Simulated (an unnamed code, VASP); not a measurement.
# HfS3 in two plane-wave programs, part 2 of 3

Aim: how closely do two programs agree when they are given the same cell, functional and k mesh? The cell is taken from a series of runs on this material, whose earlier steps may have relaxed, scaled, displaced or heated it; both programs get it as it stands.

VASP 6.6.1 and the unnamed code.

So far: The structure; the unnamed code: zone-centre phonons, LDA.

**3. VASP: zone-centre phonons, LDA**

Level of this step: LDA; plane waves and PAW (Hf_pv, S) (VASP).

The same cell, functional (in two slightly different forms) and mesh now go to VASP, with its own data sets.

Lines of VASP's logs that name or quote its potential files are left out.

Input file INCAR:

```
SYSTEM = HfS3
PREC = Accurate
ENCUT = 500
EDIFF = 1E-08
NELM = 120
ISMEAR = 0
SIGMA = 0.01
LREAL = .FALSE.
ALGO = Normal
GGA = PW92
NBANDS = 36
LASPH = .TRUE.
LORBIT = 11
LWAVE = .FALSE.
LCHARG = .FALSE.
ISIF = 2
IBRION = 8
GGA_COMPAT = .FALSE.
EFERMI = MIDGAP
KPAR = 2
```

Input file POSCAR:

```
HfS3
1.0
    5.0001982821      0.0000000000      0.0112977166
    0.0000000000      3.5592319933      0.0000000000
   -1.1545826953      0.0000000000      8.8058312895
Hf S
2 6
Direct
    0.2852603009      0.7500000000      0.6551612290
    0.7147396991      0.2500000000      0.3448387710
    0.8834081409      0.7500000000      0.1716563163
    0.1165918591      0.2500000000      0.8283436837
    0.2376194432      0.2500000000      0.4459747088
    0.7623805568      0.7500000000      0.5540252912
    0.5336148854      0.2500000000      0.8278056523
    0.4663851146      0.7500000000      0.1721943477
```

Input file KPOINTS:

```
Automatic mesh
0
Gamma
4 4 2
0 0 0
```

Potentials, in the order of the species: Hf_pv and S (LDA family, release 64).

On the command line:

```sh
$ mpirun -np 2 vasp_std
```

The program printed:

```text
[banner, memory and clock lines left out]
running    2 mpi-ranks, on    1 nodes
 distrk:  each k-point on    1 cores,    2 groups
 distr:  one band on    1 cores,    1 groups

 POSCAR found type information on POSCAR HfS
 POSCAR found :  2 types and       8 ions
|                                                                             |
|               ----> ADVICE to this user running VASP <----                  |
|                                                                             |
|     You enforced a specific xc type in the INCAR file but a different       |
|     [... a line on the potential file left out ...]
|     I HOPE YOU KNOW WHAT YOU ARE DOING!                                     |
|                                                                             |

 LDA part: xc-table for (Slater(with rela. corr.)+PW92), standard interpolation
 POSCAR, INCAR and KPOINTS ok, starting setup
 FFT: planning ... GRIDC
 FFT: planning ... GRID_SOFT
 FFT: planning ... GRID
 WAVECAR not read
 entering main loop
       N       E                     dE             d eps       ncg     rms          rms(c)
DAV:   1     0.304217100421E+03    0.30422E+03   -0.27033E+04  1304   0.137E+03
DAV:   2    -0.389360385535E+02   -0.34315E+03   -0.33342E+03  1648   0.303E+02
DAV:   3    -0.621206051440E+02   -0.23185E+02   -0.23000E+02  1608   0.677E+01
DAV:   4    -0.626369204315E+02   -0.51632E+00   -0.51465E+00  1744   0.114E+01
DAV:   5    -0.626487498562E+02   -0.11829E-01   -0.11816E-01  1652   0.164E+00    0.731E+01
DAV:   6    -0.599796211450E+02    0.26691E+01   -0.72839E+00  1508   0.985E+00    0.498E+01
DAV:   7    -0.598368555277E+02    0.14277E+00   -0.32232E+00  1744   0.794E+00    0.447E+00
DAV:   8    -0.597208040031E+02    0.11605E+00   -0.81188E-01  1560   0.404E+00    0.281E+00
DAV:   9    -0.597219658484E+02   -0.11618E-02   -0.99521E-02  1696   0.121E+00    0.999E-01
DAV:  10    -0.597209074107E+02    0.10584E-02   -0.13988E-02  1616   0.467E-01    0.850E-01
DAV:  11    -0.597204948062E+02    0.41260E-03   -0.24773E-03  1584   0.213E-01    0.116E-01
DAV:  12    -0.597204705813E+02    0.24225E-04   -0.20249E-04  1652   0.710E-02    0.540E-02
DAV:  13    -0.597204711828E+02   -0.60152E-06   -0.27587E-05  1672   0.211E-02    0.390E-02
DAV:  14    -0.597204721065E+02   -0.92366E-06   -0.84453E-06  1688   0.109E-02    0.493E-02
DAV:  15    -0.597204709780E+02    0.11284E-05   -0.39705E-06  1544   0.807E-03    0.548E-03
DAV:  16    -0.597204709831E+02   -0.50404E-08   -0.29575E-07  1660   0.252E-03    0.251E-03
DAV:  17    -0.597204709802E+02    0.29263E-08   -0.24272E-08  1312   0.635E-04
   1 F= -.59720471E+02 E0= -.59720471E+02  d E =0.000000E+00
 Linear response reoptimize wavefunctions to high precision
DAV:   1    -0.597204709802E+02   -0.44565E-10   -0.11995E-08  1460   0.420E-04
DAV:   2    -0.597204709803E+02   -0.63665E-10   -0.84520E-10   888   0.137E-04
 Linear response DOF=          12
 Linear response progress:
  Degree of freedom:   1/ 12
       N       E                     dE             d eps       ncg     rms          rms(c)
RMM:   1    -0.229471726680E+00   -0.22947E+00    0.41402E+00  1556   0.857E+00
RMM:   2    -0.231236204179E+00   -0.17645E-02   -0.48771E-02  1979   0.931E-01    0.489E-01
RMM:   3    -0.231229806755E+00    0.63974E-05   -0.24307E-03  2416   0.161E-01    0.257E-01
RMM:   4    -0.230907681822E+00    0.32212E-03   -0.33146E-04  2736   0.571E-02    0.153E-01
RMM:   5    -0.230599690500E+00    0.30799E-03   -0.54207E-05  2707   0.274E-02    0.140E-02
RMM:   6    -0.230580626278E+00    0.19064E-04   -0.70794E-06  2749   0.814E-03    0.309E-03
RMM:   7    -0.230588114977E+00   -0.74887E-05   -0.41286E-06  2795   0.396E-03    0.248E-03
RMM:   8    -0.230589801747E+00   -0.16868E-05   -0.69168E-07  2992   0.149E-03    0.145E-03
RMM:   9    -0.230588288088E+00    0.15137E-05   -0.42734E-07  2946   0.810E-04    0.119E-04
RMM:  10    -0.230588201138E+00    0.86950E-07   -0.33170E-07  3094   0.553E-04    0.882E-05
RMM:  11    -0.230588098129E+00    0.10301E-06   -0.36510E-07  3120   0.423E-04    0.468E-05
RMM:  12    -0.230588056442E+00    0.41687E-07   -0.31902E-07  3055   0.361E-04    0.134E-05
RMM:  13    -0.230588078412E+00   -0.21970E-07   -0.34327E-07  3145   0.317E-04    0.201E-05
RMM:  14    -0.230588085499E+00   -0.70875E-08   -0.36843E-07  3196   0.294E-04    0.196E-05
RMM:  15    -0.230588091280E+00   -0.57809E-08   -0.41270E-07  3205   0.279E-04    0.256E-05
RMM:  16    -0.230588097248E+00   -0.59683E-08   -0.47680E-07  3232   0.272E-04    0.347E-05
RMM:  17    -0.230588102269E+00   -0.50208E-08   -0.46115E-07  3214   0.266E-04    0.332E-05
RMM:  18    -0.230588107236E+00   -0.49670E-08   -0.58043E-07  3219   0.263E-04    0.365E-05
RMM:  19    -0.230588109139E+00   -0.19023E-08   -0.57422E-07  3272   0.261E-04    0.401E-05
[...]
RMM:   8    -0.115905065329E+00    0.87401E-05   -0.22722E-07  2273   0.137E-03    0.802E-04
RMM:   9    -0.115906072602E+00   -0.10073E-05   -0.34961E-07  2471   0.474E-04    0.137E-04
RMM:  10    -0.115906233679E+00   -0.16108E-06   -0.55195E-07  2463   0.194E-04    0.741E-05
RMM:  11    -0.115906245134E+00   -0.11455E-07   -0.47173E-07  2672   0.143E-04    0.236E-05
RMM:  12    -0.115906285457E+00   -0.40323E-07   -0.49334E-07  2710   0.138E-04    0.547E-06
[...]
RMM:   2    -0.123674478196E+00    0.16886E-02   -0.46404E-03  2177   0.253E-01    0.642E-01
RMM:   3    -0.123832965068E+00   -0.15849E-03   -0.78130E-04  2334   0.847E-02    0.321E-01
RMM:   4    -0.124121207319E+00   -0.28824E-03   -0.28423E-04  2261   0.468E-02    0.550E-02
RMM:   5    -0.124086524470E+00    0.34683E-04   -0.26710E-05  2334   0.154E-02    0.138E-02
RMM:   6    -0.124075516455E+00    0.11008E-04   -0.31075E-06  2293   0.516E-03    0.582E-03
RMM:   7    -0.124072656335E+00    0.28601E-05   -0.96080E-07  2355   0.176E-03    0.171E-03
RMM:   8    -0.124076485070E+00   -0.38287E-05    0.55423E-08  2424   0.656E-04    0.602E-04
RMM:   9    -0.124077180959E+00   -0.69589E-06    0.43552E-07  2500   0.298E-04    0.180E-04
RMM:  10    -0.124077331679E+00   -0.15072E-06    0.34459E-07  2613   0.186E-04    0.408E-05
RMM:  11    -0.124077270863E+00    0.60816E-07    0.62151E-07  2730   0.158E-04    0.140E-05
RMM:  12    -0.124077286274E+00   -0.15412E-07    0.29245E-07  2824   0.153E-04    0.130E-05
RMM:  13    -0.124077285361E+00    0.91300E-09    0.43377E-07  2763   0.150E-04    0.215E-06
RMM:  14    -0.124077293581E+00   -0.82196E-08    0.36497E-07  2723   0.149E-04    0.320E-06
RMM:  15    -0.124077285114E+00    0.84671E-08    0.53451E-07  2686   0.149E-04    0.708E-07
RMM:  16    -0.124077292336E+00   -0.72226E-08    0.30366E-07  2735   0.149E-04    0.113E-06
RMM:  17    -0.124077289754E+00    0.25821E-08    0.34692E-07  2742   0.149E-04    0.337E-07
RMM:  18    -0.124077291489E+00   -0.17348E-08    0.36431E-07  2799   0.149E-04    0.576E-07
RMM:  19    -0.124077289793E+00    0.16963E-08    0.36814E-07  2803   0.149E-04    0.191E-07
RMM:  20    -0.124077288874E+00    0.91833E-09    0.40890E-07  2865   0.149E-04    0.292E-07
RMM:  21    -0.124077289601E+00   -0.72604E-09    0.39879E-07  2862   0.148E-04    0.143E-07
RMM:  22    -0.124077290793E+00   -0.11928E-08    0.41789E-07  2903   0.148E-04    0.143E-07
RMM:  23    -0.124077292304E+00   -0.15108E-08    0.40577E-07  2907   0.148E-04    0.843E-08
 first order change of Fermi-energy  -0.52752E+00
 force on displaced ion       5 direction 3 :  -0.000   0.000 -11.829
 Linear response progress:
  Degree of freedom:  10/ 12
       N       E                     dE             d eps       ncg     rms          rms(c)
RMM:   1    -0.119735702557E+00   -0.11974E+00   -0.28194E-02  3156   0.133E+00
RMM:   2    -0.109542096761E+00    0.10194E-01   -0.53562E-03  2114   0.290E-01    0.473E-01
RMM:   3    -0.109899884242E+00   -0.35779E-03   -0.47540E-04  2299   0.744E-02    0.256E-01
RMM:   4    -0.110273165459E+00   -0.37328E-03   -0.27541E-04  2323   0.464E-02    0.389E-02
RMM:   5    -0.110186017719E+00    0.87148E-04   -0.14981E-05  2230   0.136E-02    0.964E-03
RMM:   6    -0.110156979974E+00    0.29038E-04    0.48119E-07  2356   0.422E-03    0.561E-03
RMM:   7    -0.110158301587E+00   -0.13216E-05   -0.97170E-08  2353   0.177E-03    0.187E-03
RMM:   8    -0.110155521512E+00    0.27801E-05    0.21516E-07  2406   0.648E-04    0.611E-04
RMM:   9    -0.110158254477E+00   -0.27330E-05   -0.50559E-08  2366   0.338E-04    0.127E-04
RMM:  10    -0.110157746536E+00    0.50794E-06    0.18675E-07  2484   0.172E-04    0.633E-05
RMM:  11    -0.110157816587E+00   -0.70051E-07   -0.36785E-08  2683   0.131E-04    0.297E-05
RMM:  12    -0.110157854171E+00   -0.37585E-07    0.12867E-07  2757   0.120E-04    0.622E-06
RMM:  13    -0.110157857455E+00   -0.32838E-08   -0.15802E-08  2748   0.117E-04    0.324E-06
 first order change of Fermi-energy  -0.54340E-01
 force on displaced ion       7 direction 1 : -15.982   0.000  -2.833
 Linear response progress:
  Degree of freedom:  11/ 12
       N       E                     dE             d eps       ncg     rms          rms(c)
RMM:   1    -0.106389939899E+00   -0.10639E+00   -0.91002E-03  3424   0.135E+00
RMM:   2    -0.103571862482E+00    0.28181E-02   -0.55794E-03  2387   0.255E-01    0.414E-01
RMM:   3    -0.103769637457E+00   -0.19777E-03   -0.67569E-04  2511   0.727E-02    0.246E-01
RMM:   4    -0.104245434813E+00   -0.47580E-03   -0.31313E-04  2488   0.518E-02    0.181E-02
RMM:   5    -0.104150597333E+00    0.94837E-04   -0.51406E-06  2550   0.133E-02    0.112E-02
RMM:   6    -0.104143399112E+00    0.71982E-05    0.55067E-06  2610   0.405E-03    0.384E-03
RMM:   7    -0.104161697239E+00   -0.18298E-04    0.30745E-07  2550   0.172E-03    0.142E-03
RMM:   8    -0.104160911751E+00    0.78549E-06    0.15268E-06  2579   0.549E-04    0.446E-04
RMM:   9    -0.104161950440E+00   -0.10387E-05    0.31738E-07  2700   0.278E-04    0.153E-04
RMM:  10    -0.104161881688E+00    0.68752E-07    0.12098E-06  2911   0.191E-04    0.390E-05
RMM:  11    -0.104161967773E+00   -0.86085E-07   -0.15669E-08  3054   0.169E-04    0.142E-05
RMM:  12    -0.104161932871E+00    0.34903E-07    0.32517E-07  3011   0.159E-04    0.389E-06
RMM:  13    -0.104161943377E+00   -0.10506E-07   -0.38255E-08  3077   0.157E-04    0.182E-06
RMM:  14    -0.104161950021E+00   -0.66435E-08    0.99925E-08  3023   0.156E-04    0.952E-07
 first order change of Fermi-energy  -0.40237E-04
 force on displaced ion       7 direction 2 :  -0.003  -3.047  -0.007
 Linear response progress:
  Degree of freedom:  12/ 12
       N       E                     dE             d eps       ncg     rms          rms(c)
RMM:   1    -0.126898622069E+00   -0.12690E+00   -0.11857E-02  3106   0.133E+00
RMM:   2    -0.122882892201E+00    0.40157E-02   -0.49920E-03  2168   0.250E-01    0.449E-01
RMM:   3    -0.122871773005E+00    0.11119E-04   -0.60785E-04  2325   0.741E-02    0.228E-01
RMM:   4    -0.123042611945E+00   -0.17084E-03   -0.19282E-04  2245   0.364E-02    0.447E-02
RMM:   5    -0.123079543968E+00   -0.36932E-04   -0.19082E-05  2379   0.126E-02    0.108E-02
RMM:   6    -0.123086644306E+00   -0.71003E-05    0.42855E-07  2336   0.354E-03    0.465E-03
RMM:   7    -0.123085015517E+00    0.16288E-05    0.11832E-06  2339   0.143E-03    0.106E-03
RMM:   8    -0.123086953797E+00   -0.19383E-05   -0.32078E-07  2441   0.569E-04    0.328E-04
RMM:   9    -0.123087124725E+00   -0.17093E-06    0.92055E-08  2509   0.247E-04    0.149E-04
RMM:  10    -0.123087147843E+00   -0.23119E-07   -0.94501E-08  2604   0.180E-04    0.369E-05
RMM:  11    -0.123087109750E+00    0.38094E-07    0.18655E-08  2699   0.155E-04    0.120E-05
RMM:  12    -0.123087118450E+00   -0.87000E-08   -0.67197E-08  2796   0.149E-04    0.642E-06
 first order change of Fermi-energy  -0.29422E-01
 force on displaced ion       7 direction 3 :  -2.823   0.000  -5.309
 Linear response finished
```

[end of part 2 of 3]

[Lines on the potential files, build, host, timing and source positions are cut from VASP's logs without a mark.]

[Logs are printed without paths, hosts, clocks, repeated set-up lines and the standing remarks that a program may print on its own settings, such as how far it seeks lower states.]

[Hosts, paths, dates, database ids (printed as entryN), source tags and the programs' standing remarks are cut or masked in the printed files.]

[VASP runs that did not converge can be left out without a line of their own.]
